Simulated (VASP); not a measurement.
# MnAlGe (P4/nmm) in VASP: notebook

The runs below take MnAlGe through single point, with PBEsol.

All numbers are computed with VASP 6.6.1; they aren't measurements. Logs are shortened: lines on timing, memory, paths and dates and some standing lists are left out, and cuts for length are marked.

**1. The cell of the first run**

The structure is tetragonal, space group P4/nmm (No. 129). Conventional cell: a = 3.848 Å, b = 3.848 Å, c = 5.826 Å, α = 90.00°, β = 90.00°, γ = 90.00°. Within 3.3 Å of Mn (site symmetry -4m2) lie 4 Ge at 2.50 Å and 4 Al at 2.58 Å and 4 Mn at 2.72 Å. Within 3.4 Å of Al (site symmetry 4mm) lie 6 Ge at 2.52 to 3.31 Å and 4 Mn at 2.58 Å. Within 3.4 Å of Ge (site symmetry 4mm) lie 4 Mn at 2.50 Å and 6 Al at 2.52 to 3.31 Å.

**2. Single point, PBEsol, collinear spin, ferromagnetic start**

Contents of INCAR:

```
SYSTEM = MnAlGe
PREC = Accurate ; ENCUT = 520
EDIFF = 1E-6 ; ISMEAR = 0
SIGMA = 0.1 ; LREAL = .False.
LASPH = .True. ; NELM = 150
ALGO = Fast ; ISIF = 2
LWAVE = .False. ; LCHARG = .False.
ISPIN = 2 ; MAGMOM = 1.92 1.92 0 0 0 0
LORBIT = 11 ; LMAXMIX = 4
GGA = PS ; NBANDS = 43
```

Contents of KPOINTS:

```
regular mesh
0
Gamma
  10 10 6
  0 0 0
```

Contents of POSCAR:

```
MnAlGe
1.0
    3.8482479862      0.0000000000      0.0000000000
    0.0000000000      3.8482479862      0.0000000000
    0.0000000000      0.0000000000      5.8261613457
Mn Al Ge
2 2 2
Direct
    0.0000000000      0.0000000000      0.0000000000
    0.5000000000      0.5000000000      0.0000000000
    0.5000000000      0.0000000000      0.7062331702
    0.0000000000      0.5000000000      0.2937668298
    0.5000000000      0.0000000000      0.2737365337
    0.0000000000      0.5000000000      0.7262634663
```

Potentials or basis: VASP PAW PBE potentials, release 64 (Mn_pv, Al, Ge_d).

Command:

```console
> cat potpaw_PBE.64/Mn_pv/POTCAR potpaw_PBE.64/Al/POTCAR potpaw_PBE.64/Ge_d/POTCAR > POTCAR
> mpirun -np 1 vasp_std > vasp.out
```

OUTCAR:

```text
SYSTEM = MnAlGe
   PREC = Accurate
   ENCUT = 520
   EDIFF = 1E-6
   ISMEAR = 0
   LREAL = .False.
   LASPH = .True.
   NELM = 150
   ISIF = 2
   ISPIN = 2
   LORBIT = 11
   GGA = PS

 ion  position               nearest neighbor table
   1  0.000  0.000  0.000-   5 2.50   6 2.50   6 2.50   5 2.50   4 2.58   3 2.58   3 2.58   4 2.58
                             2 2.72   2 2.72   2 2.72   2 2.72
   2  0.500  0.500  0.000-   5 2.50   6 2.50   5 2.50   6 2.50   3 2.58   3 2.58   4 2.58   4 2.58
                             1 2.72   1 2.72   1 2.72   1 2.72
   3  0.500  0.000  0.706-   5 2.52   2 2.58   1 2.58   2 2.58   1 2.58   6 2.72   6 2.72   6 2.72
                             6 2.72
   4  0.000  0.500  0.294-   6 2.52   2 2.58   1 2.58   1 2.58   2 2.58   5 2.72   5 2.72   5 2.72
                             5 2.72
   5  0.500  0.000  0.274-   1 2.50   2 2.50   2 2.50   1 2.50   3 2.52   4 2.72   4 2.72   4 2.72
                             4 2.72
   6  0.000  0.500  0.726-   1 2.50   2 2.50   1 2.50   2 2.50   4 2.52   3 2.72   3 2.72   3 2.72
                             3 2.72

  LATTYP: Found a simple tetragonal cell.
 ALAT       =     3.8482479862
 C/A-ratio  =     1.5139776248

  Lattice vectors:

 A1 = (   3.8482479862,   0.0000000000,   0.0000000000)
 A2 = (   0.0000000000,   3.8482479862,   0.0000000000)
 A3 = (   0.0000000000,   0.0000000000,   5.8261613457)

Analysis of symmetry for initial positions (statically):
=====================================================================
 Subroutine PRICEL returns:
 Original cell was already a primitive cell.

 Routine SETGRP: Setting up the symmetry group for a
 simple tetragonal supercell.

 Subroutine GETGRP returns: Found 16 space group operations
 (whereof  8 operations were pure point group operations)
 out of a pool of 16 trial point group operations.

The static configuration has the point symmetry D_2d.
 The point group associated with its full space group is D_4h.

Analysis of symmetry for dynamics (positions and initial velocities):
=====================================================================
 Subroutine PRICEL returns:
 Original cell was already a primitive cell.

 Routine SETGRP: Setting up the symmetry group for a
 simple tetragonal supercell.

 Subroutine GETGRP returns: Found 16 space group operations
 (whereof  8 operations were pure point group operations)
 out of a pool of 16 trial point group operations.

The dynamic configuration has the point symmetry D_2d.
 The point group associated with its full space group is D_4h.

Analysis of structural, dynamic, and magnetic symmetry:
=====================================================================
 Subroutine PRICEL returns:
 Original cell was already a primitive cell.

 Routine SETGRP: Setting up the symmetry group for a
 simple tetragonal supercell.

 Subroutine GETGRP returns: Found 16 space group operations
 (whereof  8 operations were pure point group operations)
 out of a pool of 16 trial point group operations.

The overall configuration has the point symmetry D_2d.
 The point group associated with its full space group is D_4h.

 Subroutine INISYM returns: Found 16 space group operations
 (whereof  8 operations are pure point group operations),
 and found     1 'primitive' translations

----------------------------------------------------------------------------------------

                                     Primitive cell

  volume of cell :      86.2797

  direct lattice vectors                    reciprocal lattice vectors
     3.848247986  0.000000000  0.000000000     0.259858513  0.000000000  0.000000000
     0.000000000  3.848247986  0.000000000     0.000000000  0.259858513  0.000000000
     0.000000000  0.000000000  5.826161346     0.000000000  0.000000000  0.171639600

  length of vectors
     3.848247986  3.848247986  5.826161346     0.259858513  0.259858513  0.171639600

  position of ions in fractional coordinates (direct lattice)
     0.000000000  0.000000000  0.000000000
     0.500000000  0.500000000  0.000000000
     0.500000000  0.000000000  0.706233170
     0.000000000  0.500000000  0.293766830
     0.500000000  0.000000000  0.273736534
     0.000000000  0.500000000  0.726263466

  ion indices of the primitive-cell ions
   primitive index   ion index
                 1           1
                 2           2
                 3           3
                 4           4
                 5           5
                 6           6

----------------------------------------------------------------------------------------

 KPOINTS: regular mesh

Automatic generation of k-mesh.
 Grid dimensions read from file:
 generate k-points for:   10   10    6

 Generating k-lattice:

  Cartesian coordinates                     Fractional coordinates (reciprocal lattice)
     0.025985851  0.000000000  0.000000000     0.100000000  0.000000000  0.000000000
[... 68 lines left out ...]
   LORBIT       =     11    0 simple, 1 ext, 2 COOP (PROOUT), +10 PAW based schemes
   GGA     = PS    functional components
   LHFCALC =     F    Hartree Fock is set to
   AEXX    =    0.0000 exact exchange contribution
   IVDW    =     0    specifies the selected vdW correction
   LEPSILON=     F    determine dielectric tensor
   LRPA    =     F    only Hartree local field effects (RPA)
 spin polarized calculation
 RMM-DIIS sequential band-by-band and
 Gauss-broadening in eV      SIGMA  =   0.10
  energy-cutoff  :      520.00
  volume of cell :       86.28
 maximum number of plane-waves:      2343
 NGX is ok and might be reduce to    30
   NGX = 15   NGY = 15   NGZ = 21

 number of electron      59.9999970 magnetization       3.5386852

 Free energy of the ion-electron system (eV)
  ---------------------------------------------------
  ext. energy  EPLUGINS =         0.00000000
  ---------------------------------------------------
  free energy    TOTEN  =       -38.84234919 eV

  energy without entropy =      -38.82390422  energy(sigma->0) =      -38.83312670

 E-fermi :   8.7800     XC(G=0): -11.9159

 val. band max:        8.7751547345   @ k =   0.3000   0.1000   0.1667
 cond. band min:       8.7911270223   @ k =   0.2000   0.0000   0.5000
 fundamental gap:      0.0159722878
 Fermi energy:         8.7799804724

 spin component 1

 k-point     1 :       0.0000    0.0000    0.0000
  band No.  band energies     occupation
      1     -40.0379      1.00000
      2     -40.0379      1.00000
      3     -39.8913      1.00000
      4     -39.8913      1.00000
      5     -39.8588      1.00000
      6     -39.8224      1.00000
[... 34 lines left out ...]
     41      14.2683      0.00000
     42      15.7920      0.00000
[... 994 lines left out ...]
      2     -40.0240      1.00000
      3     -39.9066      1.00000
      4     -39.9054      1.00000
      5     -39.8552      1.00000
      6     -39.8258      1.00000
[... 34 lines left out ...]
     41      14.7165      0.00000
     42      15.2864      0.00000

 [... further k-points ...]

 spin component 2

 k-point     1 :       0.0000    0.0000    0.0000
  band No.  band energies     occupation
      1     -38.1677      1.00000
      2     -38.1677      1.00000
      3     -38.0466      1.00000
      4     -38.0080      1.00000
      5     -38.0080      1.00000
      6     -38.0066      1.00000
[... 34 lines left out ...]
     41      14.9900      0.00000
     42      15.9092      0.00000
[... 994 lines left out ...]
      2     -38.1525      1.00000
      3     -38.0427      1.00000
      4     -38.0246      1.00000
      5     -38.0233      1.00000
      6     -38.0103      1.00000
[... 34 lines left out ...]
     41      15.0606      0.00000
     42      15.6676      0.00000

 [... further k-points ...]

 [bands above 42 left out]

------------------------ aborting loop because EDIFF is reached ----------------------------------------

  FORCE on cell =-STRESS in cart. coord.  units (eV):
  Direction    XX          YY          ZZ          XY          YZ          ZX
  --------------------------------------------------------------------------------------
  -------------------------------------------------------------------------------------
  Total        0.0634661      0.0634661      0.0767784      0.0000000      0.0000000      0.0000000
  in kB        1.1785387      1.1785387      1.4257416      0.0000000      0.0000000      0.0000000
  external PRESSURE =       1.2609397 kB  Pullay stress =       0.0000000 kB

 VOLUME and BASIS-vectors are now :
 -----------------------------------------------------------------------------
  energy-cutoff  :      520.00
  volume of cell :       86.28
      direct lattice vectors                 reciprocal lattice vectors
     3.848247986  0.000000000  0.000000000     0.259858513  0.000000000  0.000000000
     0.000000000  3.848247986  0.000000000     0.000000000  0.259858513  0.000000000
     0.000000000  0.000000000  5.826161346     0.000000000  0.000000000  0.171639600

 POSITION                                       TOTAL-FORCE (eV/Angst)
 -----------------------------------------------------------------------------------
      0.00000      0.00000      0.00000         0.000000      0.000000      0.000000
      1.92412      1.92412      0.00000         0.000000     -0.000000      0.000000
      1.92412      0.00000      4.11463         0.000000     -0.000000     -0.007040
      0.00000      1.92412      1.71153         0.000000     -0.000000      0.007040
      1.92412      0.00000      1.59483         0.000000     -0.000000      0.012215
      0.00000      1.92412      4.23133        -0.000000     -0.000000     -0.012215
 -----------------------------------------------------------------------------------
    total drift:                                0.000000      0.000000     -0.000000

  FREE ENERGIE OF THE ION-ELECTRON SYSTEM (eV)
  ---------------------------------------------------
  free  energy   TOTEN  =       -38.8423491859 eV

  energy  without entropy=      -38.8239042166  energy(sigma->0) =      -38.83312670

 total charge

# of ion       s       p       d       tot
------------------------------------------
    1        0.322   6.338   5.243  11.902
    2        0.322   6.338   5.243  11.902
    3        0.413   0.376   0.000   0.789
    4        0.413   0.376   0.000   0.789
    5        1.108   1.339  10.069  12.516
    6        1.108   1.339  10.069  12.516
--------------------------------------------------
tot          3.685  16.105  30.624  50.414

 magnetization (x)

# of ion       s       p       d       tot
------------------------------------------
    1        0.010   0.023   1.757   1.789
    2        0.010   0.023   1.757   1.789
    3       -0.010  -0.006   0.000  -0.016
    4       -0.010  -0.006   0.000  -0.016
    5       -0.006  -0.054   0.008  -0.052
    6       -0.006  -0.054   0.008  -0.052
--------------------------------------------------
tot         -0.013  -0.074   3.530   3.443
```

Wall time 5.4 min (1 thread of Intel Xeon 6975P-C (Granite Rapids), shared host); peak memory 0.55 GiB.

What came out:

```
Free energy                                           : -38.8423 eV
Pressure                                              : 0.1 GPa
Largest force                                         : 0.012 eV/Å
Net moment                                            : 3.54 μB per cell
Site moments                                          : Mn +1.79; Al -0.02; Ge -0.05 μB
Valence electrons inside the program's atomic spheres : Mn 11.90; Al 0.79; Ge 12.52
```

Forces on the atoms (eV/Å):
```
Mn   0.000  0.000  0.000
Mn   0.000  0.000  0.000
Al   0.000  0.000 -0.007
Al   0.000  0.000  0.007
Ge   0.000  0.000  0.012
Ge   0.000  0.000 -0.012
```

Caveat: the PAW data sets were made with another functional, which shifts forces and pressure a little.

**3. Single point, PBEsol, collinear spin, ferromagnetic start**

Contents of INCAR:

```
ALGO     = Normal         # electronic algorithm
EDIFF    = 1E-6           # SCF threshold, eV
ENCUT    = 520            # plane-wave cutoff, eV
GGA      = PS             # functional
ISIF     = 2              # what is computed and relaxed
ISMEAR   = 0              # smearing method
ISPIN    = 2              # spin polarisation
LASPH    = True           # aspherical terms in the spheres
LCHARG   = False          # write CHGCAR
LMAXMIX  = 4              # l up to which the mixer works
LORBIT   = 11             # projections on sites
LREAL    = False          # projectors in reciprocal space
LWAVE    = False          # write WAVECAR
MAGMOM   = 1.92 1.92 0 0 0 0 # initial moments
NBANDS   = 43             # bands
NELM     = 150            # most SCF steps
PREC     = Accurate       # precision mode
SIGMA    = 0.1            # smearing width, eV
```

Contents of KPOINTS:

```
k-points
0
Gamma
  10 10 6
```

POSCAR is that of step 2.

Potentials or basis: VASP PAW PBE potentials, release 64 (Mn_pv, Al, Ge_d).

Command:

```console
> cat potpaw_PBE.64/Mn_pv/POTCAR potpaw_PBE.64/Al/POTCAR potpaw_PBE.64/Ge_d/POTCAR > POTCAR
> mpirun -np 1 vasp_std > vasp.out
```

Wall time 21 min (1 thread of Oxide Virtual Turin-like, shared host); peak memory 0.51 GiB.

The run converged. Its results:

* Free energy: -38.8423 eV
* Pressure: 0.1 GPa
* Largest force: 0.012 eV/Å
* Net moment: 3.54 μB per cell
* Site moments: Mn +1.79; Al -0.02; Ge -0.05 μB
* Valence electrons inside the program's atomic spheres: Mn 11.90; Al 0.79; Ge 12.52

Forces on the atoms (eV/Å):
```
Mn   0.000  0.000  0.000
Mn   0.000  0.000  0.000
Al   0.000  0.000 -0.007
Al   0.000  0.000  0.007
Ge   0.000  0.000  0.012
Ge   0.000  0.000 -0.012
```

Levels at points of the mesh, in eV from the Fermi level:
Spin up:
```
           k point  band 28  band 29  band 30  band 31  band 32  band 33  band 34  band 35  band 36  band 37
(0.00, 0.00, 0.00)    -1.51    -1.33    -1.33    -0.76     0.50     1.05     2.88     2.88     3.22     4.02
(0.50, 0.00, 0.00)    -2.08    -1.48    -1.48    -0.89    -0.89     1.00     1.00     2.91     2.91     4.82
(0.50, 0.50, 0.00)    -2.68    -1.79    -1.79    -1.07    -1.07     0.03     0.03     0.99     0.99     2.70
(0.00, 0.00, 0.50)    -1.57    -1.23    -1.23    -0.76     0.50     0.58     0.58     1.92     2.08     2.83
(0.50, 0.00, 0.50)    -2.25    -1.56    -1.56     0.59     0.59     1.63     1.63     2.49     2.49     3.23
(0.50, 0.50, 0.50)    -2.36    -1.81    -1.81    -1.07    -1.07     0.87     0.87     3.00     3.00     4.43
```
Spin down:
```
           k point  band 24  band 25  band 26  band 27  band 28  band 29  band 30  band 31  band 32  band 33
(0.00, 0.00, 0.00)    -2.69    -2.10    -1.31    -0.85    -0.84     0.41     0.41     1.04     1.53     1.70
(0.50, 0.00, 0.00)    -2.11    -1.21    -1.21    -1.04    -1.04     0.08     0.08     0.53     0.53     1.46
(0.50, 0.50, 0.00)    -3.28    -2.87    -2.87    -1.82    -1.82     0.24     0.24     0.79     0.79     1.05
(0.00, 0.00, 0.50)    -2.10    -1.79    -1.62    -1.62    -0.54     0.40     0.40     1.44     1.44     1.53
(0.50, 0.00, 0.50)    -2.11    -1.58    -1.58    -1.31    -1.31     0.06     0.06     1.13     1.13     2.30
(0.50, 0.50, 0.50)    -5.15    -2.17    -2.17    -1.36    -1.36     0.24     0.24     0.78     0.78     2.05
```

Caveat: the PAW data sets were made with another functional, which shifts forces and pressure a little.

**4. Single point, PBEsol, collinear spin, ferromagnetic start (15.24 Å³/atom)**

This run uses another cell than the first one, of 15.24 Å³/atom.

Contents of INCAR:

```
ALGO = Normal ; EDIFF = 1E-6
ENCUT = 520 ; GGA = PS
ISIF = 2 ; ISMEAR = 0
ISPIN = 2 ; LASPH = T
LCHARG = T ; LELF = T
LMAXMIX = 4 ; LORBIT = 11
LREAL = F ; LVHAR = T
LWAVE = F ; MAGMOM = 1.92 1.92 0 0 0 0
NBANDS = 43 ; NELM = 150
PREC = Accurate ; SIGMA = 0.1
```

KPOINTS is that of step 3.

Contents of POSCAR:

```
MnAlGe
1.0
    3.9256615187      0.0000000000      0.0000000000
    0.0000000000      3.9256615187      0.0000000000
    0.0000000000      0.0000000000      5.9345633843
Mn Al Ge
2 2 2
Direct
    0.0000000000      0.0000000000      0.0000000000
    0.5000000000      0.5000000000      0.0000000000
    0.5000000000      0.0000000000      0.7067500387
    0.0000000000      0.5000000000      0.2932499613
    0.5000000000      0.0000000000      0.2732085381
    0.0000000000      0.5000000000      0.7267914619
```

Command:

```console
> cat potpaw_PBE.64/Mn_pv/POTCAR potpaw_PBE.64/Al/POTCAR potpaw_PBE.64/Ge_d/POTCAR > POTCAR
> mpirun -np 1 vasp_std > vasp.out
```

Run time: 19 min. Hardware: 1 thread of Oxide Virtual Turin-like, shared host; peak memory 0.54 GiB.

The run converged. Its results:

```
Free energy                                           : -38.7303 eV
Pressure                                              : -6.7 GPa
Largest force                                         : 0.016 eV/Å
Net moment                                            : 3.81 μB per cell
Site moments                                          : Mn +1.95; Al -0.02; Ge -0.06 μB
Valence electrons inside the program's atomic spheres : Mn 11.81; Al 0.76; Ge 12.44
```

Forces in eV/Å, atoms in the order of the input:
```
Mn   0.000  0.000  0.000
Mn   0.000  0.000  0.000
Al   0.000  0.000 -0.012
Al   0.000  0.000  0.012
Ge   0.000  0.000  0.016
Ge   0.000  0.000 -0.016
```

Stress tensor (GPa, compression positive):
```
-6.72  0.00  0.00
 0.00 -6.72  0.00
 0.00  0.00 -6.64
```

Levels at points of the mesh, in eV from the Fermi level:
Spin up:
```
           k point  band 29  band 30  band 31  band 32  band 33  band 34  band 35  band 36
(0.00, 0.00, 0.00)    -1.43    -1.43    -0.94     0.26     0.57     2.62     2.62     3.06
(0.50, 0.00, 0.00)    -1.57    -1.57    -1.00    -1.00     0.89     0.89     2.65     2.65
(0.50, 0.50, 0.00)    -1.88    -1.88    -1.19    -1.19    -0.11    -0.11     0.67     0.67
(0.00, 0.00, 0.50)    -1.32    -1.32    -0.94     0.26     0.51     0.51     1.63     2.14
(0.50, 0.00, 0.50)    -1.65    -1.65     0.48     0.48     1.48     1.48     2.18     2.18
(0.50, 0.50, 0.50)    -1.89    -1.89    -1.20    -1.20     0.61     0.61     2.74     2.74
```
Spin down:
| k point | band 26 | band 27 | band 28 | band 29 | band 30 | band 31 |
| --- | --- | --- | --- | --- | --- | --- |
| (0.00, 0.00, 0.00) | -1.39 | -0.71 | -0.70 | 0.43 | 0.43 | 0.53 |
| (0.50, 0.00, 0.00) | -1.11 | -0.97 | -0.97 | 0.15 | 0.15 | 0.54 |
| (0.50, 0.50, 0.00) | -2.80 | -1.65 | -1.65 | 0.29 | 0.29 | 0.79 |
| (0.00, 0.00, 0.50) | -1.64 | -1.64 | -0.43 | 0.42 | 0.42 | 1.44 |
| (0.50, 0.00, 0.50) | -1.44 | -1.22 | -1.22 | 0.12 | 0.12 | 1.05 |
| (0.50, 0.50, 0.50) | -2.03 | -1.20 | -1.20 | 0.29 | 0.29 | 0.79 |

Caveat: the cell stands under tension; the PAW data sets were made with another functional, which shifts forces and pressure a little.
